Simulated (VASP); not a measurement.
# Ta2O5 (P1) in VASP: a series of runs

Ta2O5 is run at these levels: PBEsol; tasks: single point.

Everything below comes from runs of VASP 6.6.1. Logs are shortened: lines on timing, memory, paths and dates and some standing lists are left out, and cuts for length are marked.

## Step 1: The cell of the first run

The typed cell holds 14 atoms: a = 3.901 Å, b = 3.901 Å, c = 10.733 Å, α = 76.39°, β = 76.39°, γ = 81.18°.

## Step 2: Single point, PBEsol (the part above a cut slid along it)

INCAR reads:

```
  PREC = Accurate
  ENCUT = 520
  EDIFF = 1E-6
  ISMEAR = 0
  SIGMA = 0.05
  LREAL = F
  LASPH = T
  NELM = 100
  ALGO = Normal
  ISIF = 2
  LWAVE = F
  LCHARG = T
  GGA = PS
  LELF = T
  LVHAR = T
  NBANDS = 65
```

KPOINTS reads:

```
Automatic mesh
0
Gamma
  7 7 3
```

POSCAR reads:

```
Ta2O5
1.0
   -2.9621467470      2.5380406705     -0.0166874688
   -2.9621467470     -2.5380406705     -0.0166874688
   -3.3830581507      0.0000000000     10.1856739878
Ta O
4 10
Direct
    0.4281698063      0.5084152412      0.7300670708
    0.2615198063      0.3417652412      0.2300670708
   -0.1204041712     -0.0401587363      0.9378329292
   -0.2870541712     -0.2068087363      0.4378329292
    0.0860604517     -0.5049082424      0.9096916382
   -0.0805895483      0.3284417576      0.4096916382
    0.1954781943      0.3248027347      0.0621071486
    0.3621281943      0.4914527347      0.5621071486
    0.4216078162     -0.0335967462      0.8339500000
    0.2549578162     -0.2002467462      0.3339500000
   -0.2700916647     -0.1407671243      0.6057928514
    0.5632583353      0.6925828757      0.1057928514
   -0.1070806876      0.3019506183      0.7582083618
    0.7262693124      0.1353006183      0.2582083618
```

Potentials or basis: VASP PAW PBE potentials, release 64 (Ta_pv, O).

Run with:

```sh
cat potpaw_PBE.64/Ta_pv/POTCAR potpaw_PBE.64/O/POTCAR > POTCAR
mpirun -np 1 vasp_std > vasp.out
```

OUTCAR:

```text
PREC = Accurate
   ENCUT = 520
   EDIFF = 1E-6
   ISMEAR = 0
   LREAL = F
   LASPH = T
   NELM = 100
   ISIF = 2
   GGA = PS

 ion  position               nearest neighbor table
   1  0.428  0.508  0.730-   8 1.90  13 1.93  11 1.98   5 2.06   9 2.15  13 2.28   9 2.31   4 3.07
                             3 3.32   3 3.33   3 3.33
   2  0.262  0.342  0.230-   7 1.90  14 1.93  12 1.98   6 2.06  10 2.15  14 2.28  10 2.31   4 3.32
                             4 3.33   4 3.33
   3  0.880  0.960  0.938-   5 1.93  13 2.06  12 2.08   9 2.15   5 2.28   9 2.31   7 2.74   7 2.78
                             1 3.32   1 3.33   1 3.33
   4  0.713  0.793  0.438-  11 1.90   6 1.93   8 1.98  14 2.06  10 2.15   6 2.28  10 2.31   1 3.07
                             2 3.32   2 3.33   2 3.33
   5  0.086  0.495  0.910-   7 1.74   3 1.93   1 2.06   3 2.28
   6  0.919  0.328  0.410-   4 1.93   2 2.06   4 2.28
   7  0.195  0.325  0.062-   5 1.74   2 1.90   3 2.74   3 2.78
   8  0.362  0.491  0.562-   1 1.90   4 1.98
   9  0.422  0.966  0.834-   1 2.15   3 2.15   3 2.31   1 2.31
  10  0.255  0.800  0.334-   4 2.15   2 2.15   4 2.31   2 2.31
  11  0.730  0.859  0.606-   4 1.90   1 1.98
  12  0.563  0.693  0.106-   2 1.98   3 2.08
  13  0.893  0.302  0.758-   1 1.93   3 2.06   1 2.28
  14  0.726  0.135  0.258-   2 1.93   4 2.06   2 2.28

  LATTYP: Found a base centered monoclinic cell.
 ALAT       =     5.9243875033
 B/A-ratio  =     0.8568111620
 C/A-ratio  =     1.7774465204
 COS(beta)  =    -0.2467895799

  Lattice vectors:

 A1 = (  -2.9621467470,   2.5380406705,  -0.0166874688)
 A2 = (  -2.9621467470,  -2.5380406705,  -0.0166874688)
 A3 = (   2.5412353433,   0.0000000000,  10.2190489254)

Analysis of symmetry for initial positions (statically):
=====================================================================
 Subroutine PRICEL returns:
 Original cell was already a primitive cell.

 Routine SETGRP: Setting up the symmetry group for a
 base centered monoclinic supercell.

 Subroutine GETGRP returns: Found  1 space group operations
 (whereof  1 operations were pure point group operations)
 out of a pool of  4 trial point group operations.

The static configuration has the point symmetry C_1 .

Analysis of symmetry for dynamics (positions and initial velocities):
=====================================================================
 Subroutine PRICEL returns:
 Original cell was already a primitive cell.

 Routine SETGRP: Setting up the symmetry group for a
 base centered monoclinic supercell.

 Subroutine GETGRP returns: Found  1 space group operations
 (whereof  1 operations were pure point group operations)
 out of a pool of  4 trial point group operations.

The dynamic configuration has the point symmetry C_1 .

 Subroutine INISYM returns: Found  1 space group operations
 (whereof  1 operations are pure point group operations),
 and found     1 'primitive' translations

----------------------------------------------------------------------------------------

                                     Primitive cell

  volume of cell :     153.4394

  direct lattice vectors                    reciprocal lattice vectors
    -2.962146747  2.538040671 -0.016687469    -0.168481249  0.197002359 -0.055959170
    -2.962146747 -2.538040671 -0.016687469    -0.168481249 -0.197002359 -0.055959170
    -3.383058151  0.000000000 10.185673988    -0.000552055  0.000000000  0.097993748

  length of vectors
     3.900800209  3.900800209 10.732801919     0.265192929  0.265192929  0.097995303

  position of ions in fractional coordinates (direct lattice)
     0.428169806  0.508415241  0.730067071
     0.261519806  0.341765241  0.230067071
     0.879595829  0.959841264  0.937832929
     0.712945829  0.793191264  0.437832929
     0.086060452  0.495091758  0.909691638
     0.919410452  0.328441758  0.409691638
     0.195478194  0.324802735  0.062107149
     0.362128194  0.491452735  0.562107149
     0.421607816  0.966403254  0.833950000
     0.254957816  0.799753254  0.333950000
     0.729908335  0.859232876  0.605792851
     0.563258335  0.692582876  0.105792851
     0.892919312  0.301950618  0.758208362
[... 30 lines left out ...]
    -0.024068750  0.028143194 -0.007994167     0.142857143 -0.000000000 -0.000000000
    -0.024068750 -0.028143194 -0.007994167    -0.000000000  0.142857143 -0.000000000
    -0.000184018  0.000000000  0.032664583     0.000000000  0.000000000  0.333333333

  Length of vectors
     0.037884704  0.037884704  0.032665101

  Shift w.r.t. Gamma in fractional coordinates (k-lattice)
     0.000000000  0.000000000  0.000000000

 Subroutine IBZKPT returns following result:
 ===========================================

 Found     74 irreducible k-points:

 Following reciprocal coordinates:
            Coordinates               Weight
  0.000000  0.000000  0.000000      1.000000
  0.142857  0.000000 -0.000000      2.000000
 -0.000000 -0.142857  0.000000      2.000000
  0.285714 -0.000000  0.000000      2.000000
  0.000000 -0.285714  0.000000      2.000000
  0.428571  0.000000  0.000000      2.000000
[... 16 lines left out ...]
 -0.285714  0.285714  0.000000      2.000000
  0.428571  0.428571  0.000000      2.000000
 [... further k-points ...]
   k-points           NKPTS =     74   k-points in BZ     NKDIM =     74   number of bands    NBANDS=     65
   number of dos      NEDOS =    301   number of ions     NIONS =     14
   total plane-waves  NPLWV =  72000
   dimension x,y,z NGX =    30 NGY =   30 NGZ =   80
   dimension x,y,z NGXF=    60 NGYF=   60 NGZF=  160
   ions per type =               4  10
   NGX,Y,Z   is equivalent  to a cutoff of  12.79, 12.79, 12.39 a.u.
   NGXF,Y,Z  is equivalent  to a cutoff of  25.57, 25.57, 24.78 a.u.
 SYSTEM =  unknown system
   PREC   = accura    normal or accurate (medium, high low for compatibility)
   ISTART =      0    job   : 0-new  1-cont  2-samecut
   ICHARG =      2    charge: 1-file 2-atom 10-const
   ISPIN  =      1    spin polarized calculation?
   LNONCOLLINEAR =      F non collinear calculations
   LSORBIT =      F    spin-orbit coupling
   LASPH  =      T    aspherical Exc in radial PAW
   ENCUT  =  520.0 eV  38.22 Ry    6.18 a.u.   7.25  7.25 19.96*2*pi/ulx,y,z
   NELM   =    100;   NELMIN=  2; NELMDL= -5     # of ELM steps
   EDIFF  = 0.1E-05   stopping-criterion for ELM
   LREAL  =      F    real-space projection
   EDIFFG = 0.1E-04   stopping-criterion for IOM
   NSW    =      0    number of steps for IOM
   IBRION =     -1    ionic relax: 0-MD 1-quasi-New 2-CG
   NFREE  =      0    steps in history (QN), initial steepest desc. (CG)
   ISIF   =      2    stress and relaxation
   ISYM   =      2    0-nonsym 1-usesym 2-fastsym
   POTIM  = 0.5000    time-step for ionic-motion
   TEBEG  =    0.0;   TEEND  =   0.0 temperature during run
   PSTRESS=    0.0 pullay stress
   NELECT =     104.0000    total number of electrons
   NUPDOWN=      -1.0000    fix difference up-down
   EMIN   =  10.00;   EMAX   =-10.00  energy-range for DOS
   EFERMI =   0.00;   METHOD = LEGACY
   ISMEAR =     0;   SIGMA  =   0.05  broadening in eV -4-tet -1-fermi 0-gaus
   EFERMI_NEDOS =   21; number of points for ismear=-14 and -15
   IALGO  =     38    algorithm
   IMIX   =      4    mixing-type and parameters
     AMIX     =   0.40;   BMIX     =  1.00
     AMIX_MAG =   1.60;   BMIX_MAG =  1.00
  volume/ion in A,a.u.               =      10.96        73.96
  Fermi-wavevector in a.u.,A,eV,Ry     =   1.438049  2.717519 28.136643  2.067985
  Thomas-Fermi vector in A             =   2.557059
   LORBIT       =      0    0 simple, 1 ext, 2 COOP (PROOUT), +10 PAW based schemes
   GGA     = PS    functional components
   LHFCALC =     F    Hartree Fock is set to
   AEXX    =    0.0000 exact exchange contribution
   IVDW    =     0    specifies the selected vdW correction
   LEPSILON=     F    determine dielectric tensor
   LRPA    =     F    only Hartree local field effects (RPA)
 non-spin polarized calculation
 Gauss-broadening in eV      SIGMA  =   0.05
  energy-cutoff  :      520.00
  volume of cell :      153.44
 maximum number of plane-waves:      4151
 NGX is ok and might be reduce to    30
   NGX = 15   NGY = 15   NGZ = 39

 number of electron     103.9999998 magnetization

 Free energy of the ion-electron system (eV)
  ---------------------------------------------------
  ext. energy  EPLUGINS =         0.00000000
  ---------------------------------------------------
  free energy    TOTEN  =      -133.06040670 eV

  energy without entropy =     -133.06040670  energy(sigma->0) =     -133.06040670

 E-fermi :   4.9414     XC(G=0): -11.8571

 val. band max:        4.6190283590   @ k =   0.4286   0.4286   0.0000
 cond. band min:       5.5258264097   @ k =  -0.0000  -0.4286   0.0000
 fundamental gap:      0.9067980507
 Fermi energy:         4.9413915144

 k-point     1 :       0.0000    0.0000    0.0000
  band No.  band energies     occupation
      1     -32.0112      2.00000
      2     -31.8729      2.00000
      3     -31.8196      2.00000
      4     -31.5224      2.00000
      5     -31.4035      2.00000
      6     -31.3125      2.00000
[... 1597 lines left out ...]
     63       8.5335      0.00000
     64       8.9824      0.00000

 [... further k-points ...]

 [bands above 64 left out]

------------------------ aborting loop because EDIFF is reached ----------------------------------------

  FORCE on cell =-STRESS in cart. coord.  units (eV):
  Direction    XX          YY          ZZ          XY          YZ          ZX
  --------------------------------------------------------------------------------------
  -------------------------------------------------------------------------------------
  Total       -4.0580203     -0.0458608      1.5377086     -0.3484117      5.1299716     -4.7501079
  in kB      -42.3728839     -0.4788672     16.0563883     -3.6380317     53.5659448    -49.5994981
  external PRESSURE =      -8.9317876 kB  Pullay stress =       0.0000000 kB

 VOLUME and BASIS-vectors are now :
 -----------------------------------------------------------------------------
  energy-cutoff  :      520.00
  volume of cell :      153.44
      direct lattice vectors                 reciprocal lattice vectors
    -2.962146747  2.538040671 -0.016687469    -0.168481249  0.197002359 -0.055959170
    -2.962146747 -2.538040671 -0.016687469    -0.168481249 -0.197002359 -0.055959170
    -3.383058151  0.000000000 10.185673988    -0.000552055  0.000000000  0.097993748

 POSITION                                       TOTAL-FORCE (eV/Angst)
 -----------------------------------------------------------------------------------
     -5.24416     -0.20367      7.42060         0.105447     -0.558842     -1.141803
     -2.56535     -0.20367      2.33332         0.084031      0.009652     -0.932062
     -8.62143     -0.20367      9.52176         1.222946      0.138430      1.621761
     -5.94261     -0.20367      4.43449        -0.070594     -0.046736     -0.927978
     -4.79900     -1.03814      9.25612         1.169147     -4.082811     -4.103845
     -5.08233      1.49990      4.15216         0.129714     -0.075329      0.254520
     -1.75126     -0.32823      0.62392         0.090671      3.820930      4.886867
     -4.43007     -0.32823      5.71120         0.171025      0.021903      0.359602
     -6.93279     -1.38271      8.47118        -0.056786      0.276096      1.087647
     -4.25398     -1.38271      3.38391        -0.093078     -0.107801      0.186175
     -6.75670     -0.32823      6.14389        -0.095466     -0.045113      0.618294
     -4.07789     -0.32823      1.05661        -2.514598     -0.167995     -2.801675
     -6.10444      1.49990      7.70292        -0.070955      0.552934      0.637940
     -3.42563      1.49990      2.61565        -0.071502      0.264681      0.254554
 -----------------------------------------------------------------------------------
    total drift:                                0.000638     -0.000324      0.000844

  FREE ENERGIE OF THE ION-ELECTRON SYSTEM (eV)
  ---------------------------------------------------
  free  energy   TOTEN  =      -133.0604067000 eV

  energy  without entropy=     -133.0604067000  energy(sigma->0) =     -133.06040670
```

It took 17 min on 1 thread of Oxide Virtual Turin-like, shared host; peak memory 0.57 GiB.

What came out:

```yaml
Free_energy: -133.0604 eV
Pressure: -0.9 GPa
Largest_force: 6.204 eV/Å
Band_gap_on_the_k_mesh: 0.91 eV (least direct gap 1.24 eV)
```

Forces on the atoms (eV/Å):
```
Ta   0.105 -0.559 -1.142
Ta   0.084  0.010 -0.932
Ta   1.223  0.138  1.622
Ta  -0.071 -0.047 -0.928
O    1.169 -4.083 -4.104
O    0.130 -0.075  0.255
O    0.091  3.821  4.887
O    0.171  0.022  0.360
O   -0.057  0.276  1.088
O   -0.093 -0.108  0.186
O   -0.095 -0.045  0.618
O   -2.515 -0.168 -2.802
O   -0.071  0.553  0.638
O   -0.072  0.265  0.255
```

Stress tensor (GPa, compression positive):
```
-4.24 -0.36 -4.96
-0.36 -0.05  5.36
-4.96  5.36  1.61
```

Levels at points of the mesh, in eV from the valence-band top:
```tsv
k point	band 48	band 49	band 50	band 51	band 52	band 53	band 54	band 55	band 56	band 57
(0.00, 0.00, 0.00)	-2.11	-1.67	-1.36	-0.99	-0.48	1.23	1.83	2.47	2.57	2.68
```

Caveat: the cell differs from its parent crystal (the part above a cut slid along it); the stress differs along the axes, from -4 to 2 GPa; the PAW data sets were made with another functional, which shifts forces and pressure a little; spin-orbit coupling is left out, which moves the levels of the heavy elements. A k mesh can miss the band edges.

## Step 3: Single point, PBEsol (the part above a cut slid along it)

INCAR reads:

```
SYSTEM = Ta2O5
PREC     = Accurate       ! precision mode
ENCUT    = 520            ! plane-wave cutoff, eV
EDIFF    = 1E-7           ! SCF threshold, eV
ISMEAR   = 0              ! smearing method
SIGMA    = 0.05           ! smearing width, eV
LREAL    = .False.        ! projectors in reciprocal space
LASPH    = .True.         ! aspherical terms in the spheres
NELM     = 60             ! most SCF steps
ALGO     = Normal         ! electronic algorithm
ISIF     = 2              ! what is computed and relaxed
LWAVE    = .False.        ! write WAVECAR
LCHARG   = .False.        ! write CHGCAR
GGA      = PS             ! functional
NBANDS   = 65             ! bands
```

KPOINTS reads:

```
regular mesh
0
Gamma
  7 7 3
  0 0 0
```

POSCAR reads:

```
Ta2O5
1.0
   -2.9621467470      2.5380406705     -0.0166874688
   -2.9621467470     -2.5380406705     -0.0166874688
    0.0731746736      0.0000000000     10.2051449264
Ta O
4 10
Direct
    0.8540909354      0.9343363703      0.7300670708
    0.3957409354      0.4759863703      0.2300670708
    0.4267275597      0.5069729946      0.9378329292
   -0.0316224403      0.0486229946      0.4378329292
    0.6167745534      0.0258058593      0.9096916382
    0.1584245534      0.5674558593      0.4096916382
    0.2317115048      0.3610360452      0.0621071486
    0.6900615048      0.8193860452      0.5621071486
    0.9081342462      0.4529296838      0.8339500000
    0.4497842462     -0.0054203162      0.3339500000
    0.0833278848      0.2126524252      0.6057928514
    0.6249778848      0.7543024252      0.1057928514
    0.3352580707      0.7442893766      0.7582083618
    0.8769080707      0.2859393766      0.2582083618
```

Potentials or basis: VASP PAW PBE potentials, release 64 (Ta_pv, O).

Run with:

```sh
cat potpaw_PBE.64/Ta_pv/POTCAR potpaw_PBE.64/O/POTCAR > POTCAR
mpirun -np 1 vasp_std > vasp.out
```

Run time: 21 min. Hardware: 1 thread of Oxide Virtual Turin-like, shared host; peak memory 0.57 GiB.

The run converged. Its results:

| Property | Result |
| --- | --- |
| Free energy | -135.0870 eV |
| Pressure | 9.2 GPa |
| Largest force | 13.250 eV/Å |
| Band gap on the k mesh | 2.31 eV (least direct gap 2.63 eV) |

Forces on the atoms (eV/Å):
```
Ta   0.017 -0.038  0.300
Ta  -1.760 -0.146  1.618
Ta  -9.582  0.991 -9.097
Ta   0.013 -0.092  0.230
O   -0.227 -0.413 -0.657
O   -0.037  0.255 -0.136
O    9.225 -1.404  8.420
O    0.139  0.002 -0.286
O   -0.249  0.599  0.096
O    0.094  0.121  0.029
O   -0.176 -0.029 -0.129
O    2.463  0.442  0.103
O    0.060 -0.295 -0.463
O    0.021  0.009 -0.028
```

Stress tensor (GPa, compression positive):
```
 7.15 -1.18 11.84
-1.18  1.49  0.12
11.84  0.12 19.09
```

Levels at points of the mesh, in eV from the valence-band top:
```tsv
k point	band 48	band 49	band 50	band 51	band 52	band 53	band 54	band 55	band 56	band 57
(0.00, 0.00, 0.00)	-1.20	-0.98	-0.85	-0.72	0.00	3.20	3.74	3.79	3.88	3.95
```

Caveat: the cell differs from its parent crystal (the part above a cut slid along it); the stress differs along the axes, from 1 to 19 GPa; the PAW data sets were made with another functional, which shifts forces and pressure a little; spin-orbit coupling is left out, which moves the levels of the heavy elements.
